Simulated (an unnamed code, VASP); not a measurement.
# SiC (Moissanite 3C) in two plane-wave programs, part 2 of 2

Wanted: the spread between two codes on one cell, functional and k mesh. The cell is taken from a series of runs on this material, whose earlier steps may have relaxed, scaled, displaced or heated it; both programs get it as it stands.

VASP 6.6.1 and the unnamed code.

So far: The starting structure; the unnamed code: zone-centre phonons, LDA.

## (3) VASP: zone-centre phonons, LDA

Level of this step: LDA; plane waves and PAW (Si, C) (VASP).

The same cell, functional (in two slightly different forms) and mesh now go to VASP, with its own data sets.

Lines of VASP's logs that name or quote its potential files are left out.

The input, INCAR:

```
SYSTEM = SiC
PREC = Accurate
ENCUT = 600
EDIFF = 1E-08
NELM = 120
ISMEAR = 0
SIGMA = 0.01
LREAL = .FALSE.
ALGO = Normal
GGA = PW92
NBANDS = 10
LORBIT = 11
LWAVE = .FALSE.
LCHARG = .FALSE.
ISIF = 2
IBRION = 8
LEPSILON = .TRUE.
LASPH = .TRUE.
GGA_COMPAT = .FALSE.
EFERMI = MIDGAP
```

The input, POSCAR:

```
SiC
1.0
    0.0000000000      2.1752528780      2.1752528780
    2.1752528780      0.0000000000      2.1752528780
    2.1752528780      2.1752528780      0.0000000000
Si C
1 1
Direct
    0.0000000000      0.0000000000      0.0000000000
    0.2500000000      0.2500000000      0.2500000000
```

The input, KPOINTS:

```
Automatic mesh
0
Gamma
12 12 12
0 0 0
```

The projector-augmented-wave data sets are Si and C (LDA family, release 64).

On the command line:

```console
export OMP_NUM_THREADS=3
mpirun -np 1 vasp_std
```

Numbers of over 12 decimals in the logs are rounded to 6 here.

Output:

```text
[banner, memory and clock lines left out]
running    1 mpi-ranks, on    1 nodes
 distrk:  each k-point on    1 cores,    1 groups
 distr:  one band on    1 cores,    1 groups
 Offloading initialized ...    1 GPUs detected
 POSCAR found type information on POSCAR SiC
 POSCAR found :  2 types and       2 ions
|                                                                             |
|               ----> ADVICE to this user running VASP <----                  |
|                                                                             |
|     You enforced a specific xc type in the INCAR file but a different       |
|     [... a line on the potential file left out ...]
|     I HOPE YOU KNOW WHAT YOU ARE DOING!                                     |
|                                                                             |

 LDA part: xc-table for (Slater(with rela. corr.)+PW92), standard interpolation
 POSCAR, INCAR and KPOINTS ok, starting setup
 FFT: planning ... GRIDC
 FFT: planning ... GRID_SOFT
 FFT: planning ... GRID
 WAVECAR not read
 entering main loop
       N       E                     dE             d eps       ncg     rms          rms(c)
DAV:   1     0.363474904123E+01    0.36347E+01   -0.42942E+03  1480   0.759E+02
DAV:   2    -0.179874663615E+02   -0.21622E+02   -0.20266E+02  1898   0.116E+02
DAV:   3    -0.187056642547E+02   -0.71820E+00   -0.71634E+00  1686   0.189E+01
DAV:   4    -0.187092123341E+02   -0.35481E-02   -0.35478E-02  1700   0.163E+00
DAV:   5    -0.187092307742E+02   -0.18440E-04   -0.18440E-04  1658   0.107E-01    0.912E+00
DAV:   6    -0.167444235260E+02    0.19648E+01   -0.75465E+00  1504   0.131E+01    0.400E+00
DAV:   7    -0.166734331145E+02    0.70990E-01   -0.37447E-01  1678   0.384E+00    0.179E+00
DAV:   8    -0.166528705205E+02    0.20563E-01   -0.26821E-02  1538   0.106E+00    0.177E-01
DAV:   9    -0.166525066605E+02    0.36386E-03   -0.18052E-03  1764   0.247E-01    0.946E-02
DAV:  10    -0.166525220050E+02   -0.15345E-04   -0.11516E-04  1532   0.715E-02    0.317E-02
DAV:  11    -0.166525223808E+02   -0.37575E-06   -0.35265E-06  1708   0.125E-02    0.130E-02
DAV:  12    -0.166525221559E+02    0.22485E-06   -0.66999E-07  1512   0.428E-03    0.662E-04
DAV:  13    -0.166525221553E+02    0.65014E-09   -0.28540E-08  1594   0.112E-03
   1 F= -.16652522E+02 E0= -.16652522E+02  d E =0.000000E+00
 Linear response reoptimize wavefunctions to high precision
DAV:   1    -0.166525221557E+02   -0.46565E-09   -0.45562E-10  1064   0.150E-04
DAV:   2    -0.166525221557E+02   -0.13891E-11   -0.13903E-11   760   0.326E-05
 Linear response G [H, r] |phi>, progress :
  Direction:   1
       N       E                     dE             d eps       ncg     rms
RMM:   1    -0.409552710967E+02   -0.40955E+02   -0.49044E+01  3690   0.434E+01
RMM:   2    -0.323638732167E+02    0.85914E+01   -0.20567E+00  2316   0.113E+01
RMM:   3    -0.323986065862E+02   -0.34733E-01   -0.76527E-03  2387   0.113E+00
RMM:   4    -0.323999802335E+02   -0.13736E-02    0.18753E-03  2508   0.131E-01
RMM:   5    -0.324001820433E+02   -0.20181E-03    0.17916E-04  2485   0.171E-02
RMM:   6    -0.324002043286E+02   -0.22285E-04   -0.37194E-05  2605   0.241E-03
RMM:   7    -0.324002063808E+02   -0.20523E-05   -0.56988E-05  2432   0.431E-04
RMM:   8    -0.324002065915E+02   -0.21068E-06   -0.54461E-05  2092   0.148E-04
RMM:   9    -0.324002064446E+02    0.14685E-06   -0.32714E-05  1822   0.118E-04
RMM:  10    -0.324002050162E+02    0.14285E-05   -0.23977E-06  1621   0.118E-04
RMM:  11    -0.324002050178E+02   -0.15702E-08   -0.12490E-05  1360   0.119E-04
RMM:  12    -0.324002053384E+02   -0.32063E-06   -0.16106E-05  1023   0.118E-04
 Linear response G [H, r] |phi>, progress :
  Direction:   2
       N       E                     dE             d eps       ncg     rms
RMM:   1    -0.382019517923E+02   -0.38202E+02   -0.54442E+01  3705   0.410E+01
RMM:   2    -0.324065194074E+02    0.57954E+01   -0.13380E+00  2288   0.974E+00
RMM:   3    -0.324407782819E+02   -0.34259E-01    0.38166E-03  2367   0.934E-01
RMM:   4    -0.324424045296E+02   -0.16262E-02    0.19832E-03  2485   0.105E-01
RMM:   5    -0.324426055972E+02   -0.20107E-03    0.16876E-04  2480   0.137E-02
RMM:   6    -0.324426280082E+02   -0.22411E-04   -0.51065E-05  2593   0.194E-03
RMM:   7    -0.324426299087E+02   -0.19005E-05   -0.69117E-05  2404   0.360E-04
RMM:   8    -0.324426302028E+02   -0.29413E-06   -0.65642E-05  2061   0.137E-04
RMM:   9    -0.324426304397E+02   -0.23686E-06   -0.23775E-05  1810   0.115E-04
RMM:  10    -0.324426308504E+02   -0.41075E-06    0.81701E-05  1616   0.115E-04
RMM:  11    -0.324426313211E+02   -0.47063E-06   -0.17500E-05  1354   0.116E-04
RMM:  12    -0.324426320967E+02   -0.77565E-06   -0.29207E-05   993   0.116E-04
 Linear response G [H, r] |phi>, progress :
  Direction:   3
       N       E                     dE             d eps       ncg     rms
RMM:   1    -0.256607799833E+02   -0.25661E+02    0.83257E+01  3525   0.422E+01
RMM:   2    -0.223047463353E+02    0.33560E+01   -0.22386E+00  2284   0.107E+01
RMM:   3    -0.222989030348E+02    0.58433E-02   -0.30385E-02  2333   0.111E+00
RMM:   4    -0.222984116733E+02    0.49136E-03   -0.36523E-04  2475   0.132E-01
RMM:   5    -0.222984111407E+02    0.53255E-06   -0.42002E-06  2444   0.181E-02
[...]
change of polarisation eV/A/(eV/A) component  3 :     0.081    -0.070     0.385
 dielectric tensor                  component  3 :     0.712    -0.614     4.386
 Linear response to external field, progress :
  Direction:   1
       N       E                     dE             d eps       ncg     rms          rms(c)
RMM:   1    -0.349210572561E+00   -0.34921E+00   -0.13960E+00 12848   0.255E+00
RMM:   2    -0.358116279162E+00   -0.89057E-02   -0.27250E-03  8959   0.377E-01    0.874E-01
RMM:   3    -0.348283115724E+00    0.98332E-02   -0.49804E-03  8947   0.419E-01    0.507E-01
RMM:   4    -0.357508119813E+00   -0.92250E-02   -0.61021E-03  9015   0.466E-01    0.744E-02
RMM:   5    -0.359556206833E+00   -0.20481E-02   -0.13350E-04  9071   0.853E-02    0.950E-03
RMM:   6    -0.359643842355E+00   -0.87636E-04   -0.13056E-06  9443   0.864E-03    0.473E-03
RMM:   7    -0.359689170400E+00   -0.45328E-04   -0.86171E-08  9308   0.220E-03    0.296E-04
RMM:   8    -0.359692638462E+00   -0.34681E-05   -0.63029E-09  9884   0.418E-04    0.114E-04
RMM:   9    -0.359691780753E+00    0.85771E-06   -0.16446E-09  8266   0.130E-04    0.189E-05
RMM:  10    -0.359691961089E+00   -0.18034E-06   -0.13500E-09  5408   0.320E-05    0.660E-06
 change of polarisation eV/A/(eV/A) component  1 :     0.679     0.174     0.104
 dielectric tensor                  component  1 :     6.972     1.532     0.911
 Linear response to external field, progress :
  Direction:   2
       N       E                     dE             d eps       ncg     rms          rms(c)
RMM:   1    -0.349210669421E+00   -0.34921E+00   -0.13960E+00 12849   0.255E+00
RMM:   2    -0.358116287631E+00   -0.89056E-02   -0.27246E-03  8955   0.377E-01    0.874E-01
RMM:   3    -0.348282962705E+00    0.98333E-02   -0.49802E-03  8946   0.419E-01    0.507E-01
RMM:   4    -0.357507996716E+00   -0.92250E-02   -0.61015E-03  9016   0.466E-01    0.744E-02
RMM:   5    -0.359556118591E+00   -0.20481E-02   -0.13352E-04  9074   0.853E-02    0.950E-03
RMM:   6    -0.359643811638E+00   -0.87693E-04   -0.13105E-06  9442   0.864E-03    0.473E-03
RMM:   7    -0.359689133597E+00   -0.45322E-04   -0.86514E-08  9311   0.220E-03    0.296E-04
RMM:   8    -0.359692611051E+00   -0.34775E-05   -0.57901E-09  9878   0.418E-04    0.114E-04
RMM:   9    -0.359691754041E+00    0.85701E-06   -0.15565E-09  8271   0.129E-04    0.204E-05
RMM:  10    -0.359691922689E+00   -0.16865E-06   -0.13221E-09  5429   0.305E-05    0.783E-06
 change of polarisation eV/A/(eV/A) component  2 :     0.126     0.679     0.131
 dielectric tensor                  component  2 :     1.112     6.972     1.155
 Linear response to external field, progress :
  Direction:   3
       N       E                     dE             d eps       ncg     rms          rms(c)
RMM:   1    -0.349210711095E+00   -0.34921E+00   -0.13960E+00 12849   0.255E+00
RMM:   2    -0.358116279608E+00   -0.89056E-02   -0.27249E-03  8957   0.377E-01    0.874E-01
RMM:   3    -0.348282959755E+00    0.98333E-02   -0.49808E-03  8947   0.419E-01    0.507E-01
RMM:   4    -0.357507991831E+00   -0.92250E-02   -0.61021E-03  9016   0.466E-01    0.744E-02
RMM:   5    -0.359556108072E+00   -0.20481E-02   -0.13347E-04  9074   0.853E-02    0.950E-03
RMM:   6    -0.359643809701E+00   -0.87702E-04   -0.12999E-06  9446   0.864E-03    0.473E-03
RMM:   7    -0.359689132438E+00   -0.45323E-04   -0.85660E-08  9313   0.220E-03    0.296E-04
RMM:   8    -0.359692611792E+00   -0.34794E-05   -0.55493E-09  9897   0.418E-04    0.114E-04
RMM:   9    -0.359691753772E+00    0.85802E-06   -0.16851E-09  8256   0.129E-04    0.203E-05
RMM:  10    -0.359691922546E+00   -0.16877E-06   -0.12850E-09  5433   0.306E-05    0.782E-06
 change of polarisation eV/A/(eV/A) component  3 :     0.106     0.172     0.679
 dielectric tensor                  component  3 :     0.933     1.510     6.972
 Linear response DOF=            2
 Linear response progress:
  Degree of freedom:   1/  2
       N       E                     dE             d eps       ncg     rms          rms(c)
RMM:   1    -0.163593278586E-01   -0.16359E-01   -0.71626E-03 13218   0.873E-01
RMM:   2    -0.143476662433E-01    0.20117E-02   -0.74142E-04  8624   0.193E-01    0.130E-01
RMM:   3    -0.142300986739E-01    0.11757E-03    0.20738E-05  8774   0.467E-02    0.741E-02
RMM:   4    -0.142938877146E-01   -0.63789E-04    0.17051E-05  8857   0.458E-02    0.855E-03
RMM:   5    -0.142901534979E-01    0.37342E-05   -0.46244E-06  8991   0.771E-03    0.130E-03
RMM:   6    -0.142875206264E-01    0.26329E-05    0.38060E-07  9170   0.759E-04    0.623E-04
RMM:   7    -0.142861584885E-01    0.13621E-05    0.58238E-07  9177   0.239E-04    0.729E-05
RMM:   8    -0.142862921272E-01   -0.13364E-06    0.14304E-09  9514   0.415E-05    0.186E-05
RMM:   9    -0.142863169342E-01   -0.24807E-07    0.12940E-08  9567   0.151E-05    0.329E-06
RMM:  10    -0.142863108690E-01    0.60653E-08    0.17923E-08  8921   0.521E-06    0.943E-07
 first order change of Fermi-energy  -0.15891E+01
 force on displaced ion       1 direction 1 : -19.017  -0.000  -0.000
 Born effective charge ion    1 direction 1 :   2.704   0.000   0.000
 Linear response progress:
  Degree of freedom:   2/  2
       N       E                     dE             d eps       ncg     rms          rms(c)
RMM:   1    -0.126338776124E+00   -0.12634E+00    0.54575E-02 12265   0.208E+00
RMM:   2    -0.123152055116E+00    0.31867E-02   -0.23932E-03  8564   0.409E-01    0.204E-01
RMM:   3    -0.123210292724E+00   -0.58238E-04   -0.73958E-04  8444   0.172E-01    0.101E-01
RMM:   4    -0.124253893056E+00   -0.10436E-02   -0.57131E-04  8525   0.143E-01    0.186E-02
RMM:   5    -0.124233664738E+00    0.20228E-04   -0.50560E-06  8971   0.212E-02    0.179E-03
RMM:   6    -0.124241277450E+00   -0.76127E-05    0.27889E-08  9240   0.239E-03    0.880E-04
RMM:   7    -0.124236800689E+00    0.44768E-05    0.11960E-07  9187   0.495E-04    0.975E-05
RMM:   8    -0.124237570005E+00   -0.76932E-06   -0.19173E-08  9231   0.108E-04    0.285E-05
RMM:   9    -0.124237490496E+00    0.79509E-07   -0.25461E-08  9749   0.289E-05    0.366E-06
RMM:  10    -0.124237508823E+00   -0.18327E-07    0.10311E-08  9388   0.887E-06    0.190E-06
RMM:  11    -0.124237508358E+00    0.46435E-09    0.99008E-08  7415   0.631E-06    0.189E-07
 first order change of Fermi-energy   0.15894E+01
 force on displaced ion       2 direction 1 : -19.019   0.000   0.000
 Born effective charge ion    2 direction 1 :  -2.706   0.000   0.000
 Born effective charges drift removed
 Linear response finished
```

Parts of OUTCAR (step 3):

```text
ion  position               nearest neighbor table
   1  0.000  0.000  0.000-   2 1.88   2 1.88   2 1.88   2 1.88
   2  0.250  0.250  0.250-   1 1.88   1 1.88   1 1.88   1 1.88

  LATTYP: Found a face centered cubic cell.
 ALAT       =     4.3505057560

 Subroutine GETGRP returns: Found 24 space group operations
 (whereof 24 operations were pure point group operations)

The static configuration has the point symmetry T_d .

 Found     72 irreducible k-points:

   k-points           NKPTS =     72   k-points in BZ     NKDIM =     72   number of bands    NBANDS=     10

   dimension x,y,z NGX =    28 NGY =   28 NGZ =   28
   dimension x,y,z NGXF=    56 NGYF=   56 NGZF=   56

   ENCUT  =  600.0 eV  44.10 Ry    6.64 a.u.   6.14  6.14  6.14*2*pi/ulx,y,z

   NELECT =       8.0000    total number of electrons

 k-points in reciprocal lattice and weights: Automatic mesh
   0.00000000  0.00000000  0.00000000       0.001
   0.08333333  0.00000000  0.00000000       0.005
   0.16666667  0.00000000  0.00000000       0.005
   0.25000000  0.00000000  0.00000000       0.005
   0.33333333  0.00000000  0.00000000       0.005
   0.41666667  0.00000000  0.00000000       0.005
   0.50000000  0.00000000  0.00000000       0.002
   0.08333333  0.08333333  0.00000000       0.003
   0.16666667  0.08333333  0.00000000       0.014
[...]
-0.33333333  0.50000000  0.16666667       0.007
  -0.25000000  0.50000000  0.25000000       0.003

 average (electrostatic) potential at core
       1 -81.8728       2 -48.9650

  Total       -0.4300635     -0.4300635     -0.4300635     -0.0000000     -0.0000000      0.0000000
  in kB      -33.4721766    -33.4721766    -33.4721766     -0.0000000     -0.0000000      0.0000000
  external PRESSURE =     -33.4721766 kB  Pullay stress =       0.0000000 kB

  energy-cutoff  :      600.00
  volume of cell :       20.59
      direct lattice vectors                 reciprocal lattice vectors
     0.000000000  2.175252878  2.175252878    -0.229858333  0.229858333  0.229858333
     2.175252878  0.000000000  2.175252878     0.229858333 -0.229858333  0.229858333
     2.175252878  2.175252878  0.000000000     0.229858333  0.229858333 -0.229858333

 POSITION                                       TOTAL-FORCE (eV/Angst)
 -----------------------------------------------------------------------------------
      0.00000      0.00000      0.00000         0.000000      0.000000      0.000000
      1.08763      1.08763      1.08763        -0.000000     -0.000000     -0.000000
 -----------------------------------------------------------------------------------
    total drift:                               -0.000000     -0.000000     -0.000000

 MACROSCOPIC STATIC DIELECTRIC TENSOR (including local field effects in DFT)
 ------------------------------------------------------
           6.972039    -0.000000     0.000000
          -0.000000     6.972039     0.000000
          -0.000000     0.000000     6.972039
 ------------------------------------------------------

 PIEZOELECTRIC TENSOR (including local field effects)  for field in x, y, z        (C/m^2)
          XX          YY          ZZ          XY          YZ          ZX
  --------------------------------------------------------------------------------
  x    -0.00000     0.00000     0.00000     0.00000    -0.97987     0.00000
  y     0.00000     0.00000     0.00000     0.00000     0.00000    -0.97987
  z    -0.00000     0.00000    -0.00000    -0.97987     0.00000     0.00000

 BORN EFFECTIVE CHARGES (including local field effects) (in |e|, cummulative output)
 ---------------------------------------------------------------------------------
 ion    1
    1     2.70433     0.00000    -0.00000
    2     0.00000     2.70433     0.00000
    3    -0.00000     0.00000     2.70433
 ion    2
    1    -2.70433    -0.00000     0.00000
    2    -0.00000    -2.70433     0.00000
    3     0.00000    -0.00000    -2.70433

 Eigenvectors and eigenvalues of the dynamical matrix
 ----------------------------------------------------

   1 f  =   23.505025 THz   147.686431 2PiTHz  784.043256 cm-1    97.208931 meV
             X         Y         Z           dx          dy          dz
      0.000000  0.000000  0.000000     0.000000    0.547298    0.000000
      1.087626  1.087626  1.087626     0.000000   -0.836938    0.000000

   2 f  =   23.505025 THz   147.686431 2PiTHz  784.043256 cm-1    97.208931 meV
             X         Y         Z           dx          dy          dz
      0.000000  0.000000  0.000000    -0.547298    0.000000    0.000000
      1.087626  1.087626  1.087626     0.836938    0.000000    0.000000

   3 f  =   23.505025 THz   147.686431 2PiTHz  784.043256 cm-1    97.208931 meV
             X         Y         Z           dx          dy          dz
      0.000000  0.000000  0.000000     0.000000    0.000000   -0.547298
      1.087626  1.087626  1.087626     0.000000    0.000000    0.836938

   4 f/i=    0.000525 THz     0.003298 2PiTHz    0.017506 cm-1     0.002171 meV
             X         Y         Z           dx          dy          dz
      0.000000  0.000000  0.000000     0.836938    0.000000    0.000000
      1.087626  1.087626  1.087626     0.547298    0.000000    0.000000

   5 f/i=    0.000525 THz     0.003298 2PiTHz    0.017506 cm-1     0.002171 meV
             X         Y         Z           dx          dy          dz
      0.000000  0.000000  0.000000    -0.000000   -0.836938   -0.000000
      1.087626  1.087626  1.087626    -0.000000   -0.547298   -0.000000

   6 f/i=    0.000525 THz     0.003298 2PiTHz    0.017506 cm-1     0.002171 meV
             X         Y         Z           dx          dy          dz
      0.000000  0.000000  0.000000     0.000000    0.000000    0.836938
      1.087626  1.087626  1.087626     0.000000    0.000000    0.547298

 MACROSCOPIC STATIC DIELECTRIC TENSOR IONIC CONTRIBUTION
 ------------------------------------------------------
           3.380345     0.000000    -0.000000
           0.000000     3.380345     0.000000
          -0.000000     0.000000     3.380345
 ------------------------------------------------------

 ELASTIC MODULI CONTR FROM IONIC RELAXATION (kBar)
 Direction    XX          YY          ZZ          XY          YZ          ZX
 --------------------------------------------------------------------------------
 XX          -0.0000     -0.0000     -0.0000      0.0000      0.0000     -0.0000
 YY          -0.0000     -0.0000     -0.0000      0.0000      0.0000      0.0000
 ZZ          -0.0000     -0.0000     -0.0000      0.0000      0.0000     -0.0000
 XY           0.0000      0.0000      0.0000   -229.1285      0.0000      0.0000
 YZ           0.0000      0.0000      0.0000      0.0000   -229.1285      0.0000
 ZX          -0.0000      0.0000     -0.0000      0.0000      0.0000   -229.1285
 --------------------------------------------------------------------------------

 PIEZOELECTRIC TENSOR IONIC CONTR  for field in x, y, z        (C/m^2)
          XX          YY          ZZ          XY          YZ          ZX
  --------------------------------------------------------------------------------
  x    -0.00000    -0.00000    -0.00000    -0.00000     0.82812     0.00000
  y     0.00000    -0.00000     0.00000     0.00000     0.00000     0.82812
  z    -0.00000    -0.00000    -0.00000     0.82812    -0.00000     0.00000
```

## (4) Comparison

Known differences besides the potentials themselves: the two LDA forms differ slightly; fixed occupations in the unnamed code, narrow Gaussian smearing in VASP; VASP's run holds the zone centre alone; VASP's response is taken on the typed mesh, the unnamed code refines its own for the field response alone; the cutoff is 420 eV in the unnamed code and 600 eV in VASP; VASP's log shows a relativistic correction to its local exchange, the unnamed code's none. Total energies have different zeros and are not compared.

Both answers:

| quantity | unnamed code | VASP | difference |
| --- | --- | --- | --- |
| ε∞ xx | 6.96 | 6.97 | -0.17 % |
| ε∞ yy | 6.96 | 6.97 | -0.17 % |
| ε∞ zz | 6.96 | 6.97 | -0.17 % |
| Born charge of Si1 (mean of the diagonal) (e) | 2.72 | 2.70 | +0.02 |
| Born charge of C2 (mean of the diagonal) (e) | -2.72 | -2.70 | -0.02 |
| optical mode 1 to 3 (cm⁻¹) | 784.1 | 784.0 | +0.01 % |

Modes are paired by rising frequency, not by their patterns, so a pair may set unlike modes beside each other; they are those without the splitting of longitudinal modes.

## (5) Summary of results

```
r.m.s. difference of the optical zone-centre modes, each program's sorted by frequency (zone-centre phonons, LDA) : 0.087 cm⁻¹
```

What this shows: The r.m.s. difference of the optical zone-centre modes, each program's sorted by frequency is 0.087 cm⁻¹ (zone-centre phonons, LDA). How closely two codes agree says nothing of how well the functional describes the real material.

[Lines on the potential files, build, host, timing and source positions are cut from VASP's logs without a mark.]

[Logs are printed without paths, hosts, clocks, repeated set-up lines and the standing remarks that a program may print on its own settings, such as how far it seeks lower states.]

[Hosts, paths, dates, database ids (printed as entryN), source tags and the programs' standing remarks are cut or masked in the printed files.]

[VASP runs that did not converge can be left out without a line of their own.]
